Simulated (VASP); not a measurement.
# Band-edge properties of AlAs, part 6 of 7

Aim: the gap of AlAs, the masses at its band edges and their response to strain. The start is a cell from a database of measured crystal structures.

VASP 6.6.1, plane waves and PAW; the level of theory is named at each step.

So far, least gap on mesh and path (eV): step 3 (bands on a dense mesh, PBEsol) 1.32; step 5 (bands with spin-orbit coupling, PBEsol, spin-orbit coupling) 1.22; step 8 (bands on the mesh of the strain series, PBEsol) 1.32; step 10 (bands of the strained cell, strain hydrostatic -0.5 %, PBEsol) 1.29; step 14 (bands of the strained cell, strain along x -0.5 %, PBEsol) 1.28.

### Step 16. Bands of the strained cell, strain along x 0.5 %

Level of this step: PBEsol; plane waves and PAW (Al, As) (VASP).

INCAR

```
SYSTEM = AlAs
PREC = Accurate
ENCUT = 400
EDIFF = 1E-06
NELM = 100
ISMEAR = 0
SIGMA = 0.02
LREAL = .FALSE.
ALGO = Normal
GGA = PS
NBANDS = 16
LORBIT = 11
LWAVE = .FALSE.
LCHARG = .FALSE.
KPAR = 4
ISIF = 2
```

POSCAR

```
AlAs
1.0
    0.0000000000      2.8304000000      2.8304000000
    2.8445520000      0.0000000000      2.8304000000
    2.8445520000      2.8304000000      0.0000000000
Al As
1 1
Direct
    0.0000000000      0.0000000000      0.0000000000
    0.2500000000      0.2500000000      0.2500000000
```

KPOINTS

```
Automatic mesh
0
Gamma
8 8 8
0 0 0
```

KPOINTS_OPT

```
Line mode
16
Line-mode
Reciprocal
  0.00000000   0.00000000   0.00000000 GAMMA
 -0.50000000  -0.50000000   0.00000000 X

 -0.50000000  -0.50000000   0.00000000 X
 -0.74751863  -0.50000000  -0.24751863 Y

 -0.74751863  -0.50000000  -0.24751863 Y
 -0.74751863  -0.37375931  -0.37375931 S

 -0.74751863  -0.37375931  -0.37375931 S
  0.00000000   0.00000000   0.00000000 GAMMA

  0.00000000   0.00000000   0.00000000 GAMMA
  0.00000000   0.50000000   0.50000000 Z

  0.00000000   0.50000000   0.50000000 Z
 -0.25248137   0.37375931   0.37375931 S1

 -0.25248137   0.37375931   0.37375931 S1
 -0.50000000   0.00000000   0.00000000 N

 -0.50000000   0.00000000   0.00000000 N
 -0.50000000  -0.25000000   0.25000000 P

 -0.50000000  -0.25000000   0.25000000 P
 -0.25248137   0.24751863   0.50000000 Y1

 -0.25248137   0.24751863   0.50000000 Y1
  0.00000000   0.50000000   0.50000000 Z

 -0.50000000  -0.50000000   0.00000000 X
 -0.50000000  -0.25000000   0.25000000 P
```

The projector-augmented-wave data sets are Al and As (PBE family, release 64).

Run with:

```
$ mpirun -np 4 vasp_std
```

What it wrote:

```text
[... set-up lines as in an earlier step ...]
 entering main loop
       N       E                     dE             d eps       ncg     rms          rms(c)
DAV:   1     0.106372668000E+02    0.10637E+02   -0.24687E+03  1896   0.300E+02
DAV:   2    -0.953942459298E+01   -0.20177E+02   -0.19182E+02  2584   0.670E+01
DAV:   3    -0.103246567590E+02   -0.78523E+00   -0.78430E+00  2344   0.121E+01
DAV:   4    -0.103302743031E+02   -0.56175E-02   -0.56172E-02  2560   0.121E+00
[...]
DAV:  10    -0.100627106750E+02   -0.36404E-04   -0.37975E-05  2480   0.228E-02    0.176E-02
DAV:  11    -0.100627218155E+02   -0.11141E-04   -0.17120E-05  2384   0.150E-02    0.712E-03
DAV:  12    -0.100627214675E+02    0.34804E-06   -0.84548E-07  2072   0.375E-03
   1 F= -.10062721E+02 E0= -.10062721E+02  d E =-.102986E-21
 Start KPOINTS_OPT (optional k-point list driver)
k-point batch [1-59\176]
       N       E                     dE             ncg
DAV:   1     0.708147747156E+03   -0.11779E+05     1888
DAV:   2    -0.426190880874E+03   -0.11343E+04     2568
DAV:   3    -0.468547022409E+03   -0.42356E+02     2384
DAV:   4    -0.468845347858E+03   -0.29833E+00     2528
DAV:   5    -0.468850795695E+03   -0.54478E-02     2472
DAV:   6    -0.468850933074E+03   -0.13738E-03     2528
DAV:   7    -0.468850936612E+03   -0.35383E-05     2232
DAV:   8    -0.468850936817E+03   -0.20480E-06     2024
[...]
k-point batch [119-176\176]
       N       E                     dE             ncg
DAV:   1     0.676833013877E+03   -0.14531E+05     1872
DAV:   2    -0.373420977061E+03   -0.10503E+04     2560
DAV:   3    -0.406366421006E+03   -0.32945E+02     2496
DAV:   4    -0.406610303682E+03   -0.24388E+00     2448
DAV:   5    -0.406614972680E+03   -0.46690E-02     2520
DAV:   6    -0.406615088689E+03   -0.11601E-03     2424
DAV:   7    -0.406615091578E+03   -0.28892E-05     2208
DAV:   8    -0.406615091783E+03   -0.20429E-06     1952
```

The job ended after 18 s (4 MPI ranks of AMD EPYC 7R43, shared host; peak memory 0.61 GiB).

OUTCAR, selected parts (step 16):

```text
  Total        0.0731618      0.1494461      0.1494461      0.0000000      0.0000000     -0.0000000
  in kB        2.5719094      5.2535838      5.2535838      0.0000000      0.0000000     -0.0000000
  external PRESSURE =       4.3596924 kB  Pullay stress =       0.0000000 kB

 POSITION                                       TOTAL-FORCE (eV/Angst)
 -----------------------------------------------------------------------------------
      0.00000      0.00000      0.00000        -0.000000      0.000000     -0.000000
      1.42228      1.41520      1.41520         0.000000     -0.000000      0.000000
 -----------------------------------------------------------------------------------
    total drift:                                0.000000      0.000000      0.000000

  FREE ENERGIE OF THE ION-ELECTRON SYSTEM (eV)
  ---------------------------------------------------
  free  energy   TOTEN  =       -10.0627214675 eV

  energy  without entropy=      -10.0627214675  energy(sigma->0) =      -10.06272147

[... 2 parts as in an earlier step ...]

[... 1 further part left out ...]
[key lines of the parts left out:]
E-fermi :   3.8958
```

Within 0.02 Å the cell has space group F-43m; at a tight tolerance a small distortion makes it I-4m2.

Electronic bands along the path, in eV, zero at the valence-band top; v1 is the highest filled band, c1 the lowest empty one:

```csv
point,v3,v2,v1,c1,c2,c3,c4
Γ,-0.02,0.00,0.00,1.93,4.24,4.24,4.25
0.53 of the way,-3.45,-1.47,-1.46,2.36,3.52,7.00,7.08
X,-5.42,-2.19,-2.19,1.31,2.19,10.18,10.28
0.53 of the way,-5.26,-2.77,-2.60,2.49,3.42,7.91,8.64
Y,-5.09,-3.21,-2.85,4.23,5.59,5.65,5.99
0.47 of the way,-5.14,-3.35,-2.37,3.20,5.10,6.50,7.15
S,-5.19,-3.45,-1.78,2.17,4.97,8.08,8.20
0.47 of the way,-3.90,-2.21,-0.52,3.65,4.98,5.25,5.84
Γ,-0.02,0.00,0.00,1.93,4.24,4.24,4.25
0.47 of the way,-3.01,-1.23,-1.23,2.65,3.81,6.52,6.52
Z,-5.46,-2.16,-2.16,1.33,2.24,10.24,10.24
0.53 of the way,-5.36,-2.79,-2.05,1.74,3.09,9.36,9.40
S1,-5.19,-3.45,-1.78,2.17,4.97,8.08,8.20
0.53 of the way,-5.37,-2.37,-1.19,2.95,4.73,5.67,7.79
N,-5.59,-0.85,-0.81,2.05,4.60,4.64,7.56
0.53 of the way,-5.24,-2.83,-1.65,3.62,4.17,6.84,7.45
P,-5.08,-3.21,-2.85,4.19,5.55,5.57,5.92
0.47 of the way,-5.17,-3.44,-1.84,2.14,4.85,7.90,8.38
Y1,-5.09,-3.21,-2.85,4.23,5.59,5.65,5.99
0.47 of the way,-5.28,-2.76,-2.59,2.57,3.51,7.80,8.52
Z,-5.46,-2.16,-2.16,1.33,2.24,10.24,10.24
jump to X,-5.42,-2.19,-2.19,1.31,2.19,10.18,10.28
0.53 of the way,-5.26,-2.77,-2.60,2.50,3.43,7.78,8.51
P,-5.08,-3.21,-2.85,4.19,5.55,5.57,5.92
```

Of the projections kept (Al, As), the largest for each band there; the rest of the weight can lie on other orbitals:

```csv
point,v3,v2,v1,c1,c2,c3,c4
Γ,As 0.92,As 0.93,As 0.93,As 0.64,Al 0.72,Al 0.72,Al 0.72
X,Al 0.52,As 0.77,As 0.77,As 0.56,Al 0.58,As 0.63,As 0.62
Y,Al 0.56,As 0.81,As 0.73,As 0.98,As 0.63,Al 0.58,Al 0.51
S,Al 0.54,As 0.76,As 0.79,As 0.52,As 0.67,As 0.63,As 0.52
Γ,As 0.92,As 0.93,As 0.93,As 0.64,Al 0.72,Al 0.72,Al 0.72
Z,Al 0.52,As 0.77,As 0.77,As 0.57,Al 0.58,As 0.62,As 0.62
```

The electronic bands as a text plot (rows in eV, shown from -5.6 to 6.7 only; labels by their first letter):

```
    6.5 |   +      + +  ++        +        +      + ++  +       +
    6.0 |           ++   +++      +             +  ++   ++      +
    5.5 |  +        +     + +             +++      +     +
    4.9 | +          +++   + +   +           + +    +++++       +
    4.4 |+         ++       +++++        +  ++++  +
    3.9 | +++                   + +             +++++   +++    ++
    3.4 |  + +    ++ +    +++    + +            ++
    2.9 | +   +          +   +    + +   +  ++        +    ++  ++
    2.4 |   +  ++++   +++     + +  + +++  +  + +      ++    ++
    1.9 |+   ++                +    +   ++    +            +  +
    1.4 |      +++                   +++                    ++
    0.8 |
    0.3 |
   -0.2 |**                ******
   -0.7 |  *              *   * **           **
   -1.2 | * *           **  **    **       *** **
   -1.7 |    **       **   *     *  *    **      *    *
   -2.2 |  *   ***          *        ****   *   * *  * *   ****
   -2.8 |   *     ****    *       *     *  *     * **   ****   **
   -3.3 |          ***** * *       *     **       ********      *
   -3.8 |    *          *
   -4.3 |                 *         *
   -4.8 |     *         **           *
   -5.3 |      *********              ***************************
         Γ      X   Y  S       Γ       Z S    N    P     Y  Z|X P
```

### Step 17. Deformation of the gap

This step: gap under strain, PBEsol; plane waves and PAW (VASP 6.6.1).

The slopes are differences of the gaps above.

No new run; the numbers come from the runs before.

Linear strain along the axis, or along all three; slopes differ where strain splits an edge or moves it to another point. Gap under strain:

```csv
strain,gap at -0.5 % (eV),gap unstrained (eV),gap at +0.5 % (eV),slope under compression (eV per unit strain),slope under tension (eV per unit strain)
hydrostatic,1.292,1.318,1.344,5.28,5.14
along x,1.277,1.318,1.311,8.22,-1.5
```

### Step 18. Orbitals for bands with HSE06

This step: PBE; plane waves and PAW (Al, As) (VASP 6.6.1).

The hybrid starts from PBE orbitals, which saves many expensive cycles.

INCAR

```
SYSTEM = AlAs
PREC = Accurate
ENCUT = 400
EDIFF = 1E-05
NELM = 100
ISMEAR = 0
SIGMA = 0.02
LREAL = .FALSE.
ALGO = Normal
GGA = PE
NBANDS = 10
LORBIT = 11
LWAVE = .TRUE.
LCHARG = .FALSE.
KPAR = 4
```

POSCAR

```
AlAs
1.0
    0.0000000000      2.8304000000      2.8304000000
    2.8304000000      0.0000000000      2.8304000000
    2.8304000000      2.8304000000      0.0000000000
Al As
1 1
Direct
    0.0000000000      0.0000000000      0.0000000000
    0.2500000000      0.2500000000      0.2500000000
```

KPOINTS

```
Automatic mesh
0
Gamma
4 4 4
0 0 0
```

Run with:

```
$ mpirun -np 4 vasp_std
```

What it wrote:

```text
[banner, memory and clock lines left out]
running    4 mpi-ranks, on    1 nodes
 distrk:  each k-point on    1 cores,    4 groups
 distr:  one band on    1 cores,    1 groups

 POSCAR found type information on POSCAR AlAs
 POSCAR found :  2 types and       2 ions
 LDA part: xc-table for (Slater+PW92), standard interpolation
 POSCAR, INCAR and KPOINTS ok, starting setup
 FFT: planning ... GRIDC
 FFT: planning ... GRID_SOFT
 FFT: planning ... GRID
 WAVECAR not read
 entering main loop
       N       E                     dE             d eps       ncg     rms          rms(c)
DAV:   1     0.995552669915E+01    0.99555E+01   -0.25696E+03   160   0.475E+02
DAV:   2    -0.876182304741E+01   -0.18717E+02   -0.18232E+02   210   0.801E+01
DAV:   3    -0.950001166444E+01   -0.73819E+00   -0.73712E+00   208   0.161E+01
DAV:   4    -0.950394905870E+01   -0.39374E-02   -0.39373E-02   186   0.142E+00
DAV:   5    -0.950401393741E+01   -0.64879E-04   -0.64878E-04   192   0.184E-01    0.329E+00
DAV:   6    -0.929201210049E+01    0.21200E+00   -0.37795E-01   168   0.243E+00    0.192E+00
DAV:   7    -0.925478126615E+01    0.37231E-01   -0.19307E-01   186   0.187E+00    0.712E-01
DAV:   8    -0.925585094384E+01   -0.10697E-02   -0.13224E-02   166   0.587E-01    0.123E-01
DAV:   9    -0.925599188088E+01   -0.14094E-03   -0.43237E-04   192   0.127E-01    0.697E-02
DAV:  10    -0.925616433609E+01   -0.17246E-03   -0.24020E-04   166   0.889E-02    0.826E-03
DAV:  11    -0.925616775169E+01   -0.34156E-05   -0.26527E-05   190   0.230E-02
   1 F= -.92561678E+01 E0= -.92561678E+01  d E =-.262069E-12
 writing wavefunctions
```

Elapsed: 2 s, on 4 MPI ranks; peak memory 0.46 GiB.

OUTCAR, selected parts (step 18):

```text
   k-points           NKPTS =      8   k-points in BZ     NKDIM =      8   number of bands    NBANDS=     10

   NELECT =       8.0000    total number of electrons

 E-fermi :   4.0218

 k-point     1 :       0.0000    0.0000    0.0000
  band No.  band energies     occupation
      1      -7.9367      2.00000
      2       3.9292      2.00000
      3       3.9292      2.00000
      4       3.9292      2.00000
      5       5.9833      0.00000
      6       8.1881      0.00000
      7       8.1881      0.00000
      8       8.1881      0.00000
      9      12.7840      0.00000
    ...

  Total        0.8706552      0.8706552      0.8706552      0.0000000      0.0000000     -0.0000000
  in kB       30.7597893     30.7597893     30.7597893      0.0000000      0.0000000     -0.0000000
  external PRESSURE =      30.7597893 kB  Pullay stress =       0.0000000 kB

 POSITION                                       TOTAL-FORCE (eV/Angst)
 -----------------------------------------------------------------------------------
      0.00000      0.00000      0.00000         0.000000      0.000000      0.000000
      1.41520      1.41520      1.41520        -0.000000     -0.000000     -0.000000
 -----------------------------------------------------------------------------------
    total drift:                               -0.000000     -0.000000     -0.000000

  FREE ENERGIE OF THE ION-ELECTRON SYSTEM (eV)
  ---------------------------------------------------
  free  energy   TOTEN  =        -9.2561677517 eV

  energy  without entropy=       -9.2561677517  energy(sigma->0) =       -9.25616775

[... 6 parts as in an earlier step ...]

[... 10 further parts left out ...]
```

A gap read on the k-mesh alone can miss the band edges.

This step gave:

```yaml
scf_cycles: 11
bands: 10
irreducible_k_points: 8
symmetry_operations: 24
free_energy_toten: -9.256 eV
fermi_energy: 4.022 eV
pressure: 3.076 GPa
gap_on_the_k_mesh: 1.410 eV
least_direct_gap_on_the_k_mesh: 2.054 eV
```

At this level the gap is 1.41 eV on the k-mesh of the self-consistent run, which can miss the band edges.

(Part 6 of 7 ends here.)

[Lines on the potential files, build, host, timing and source positions are cut from VASP's logs without a mark.]

[Logs are printed without paths, hosts, clocks, repeated set-up lines and the standing remarks that a program may print on its own settings, such as how far it seeks lower states.]

[Hosts, paths, dates, database ids (printed as entryN), source tags and the programs' standing remarks are cut or masked in the printed files.]

[In band tables of VASP the shares of atoms and orbitals are scaled to a sum of 1 inside the atoms' spheres.]
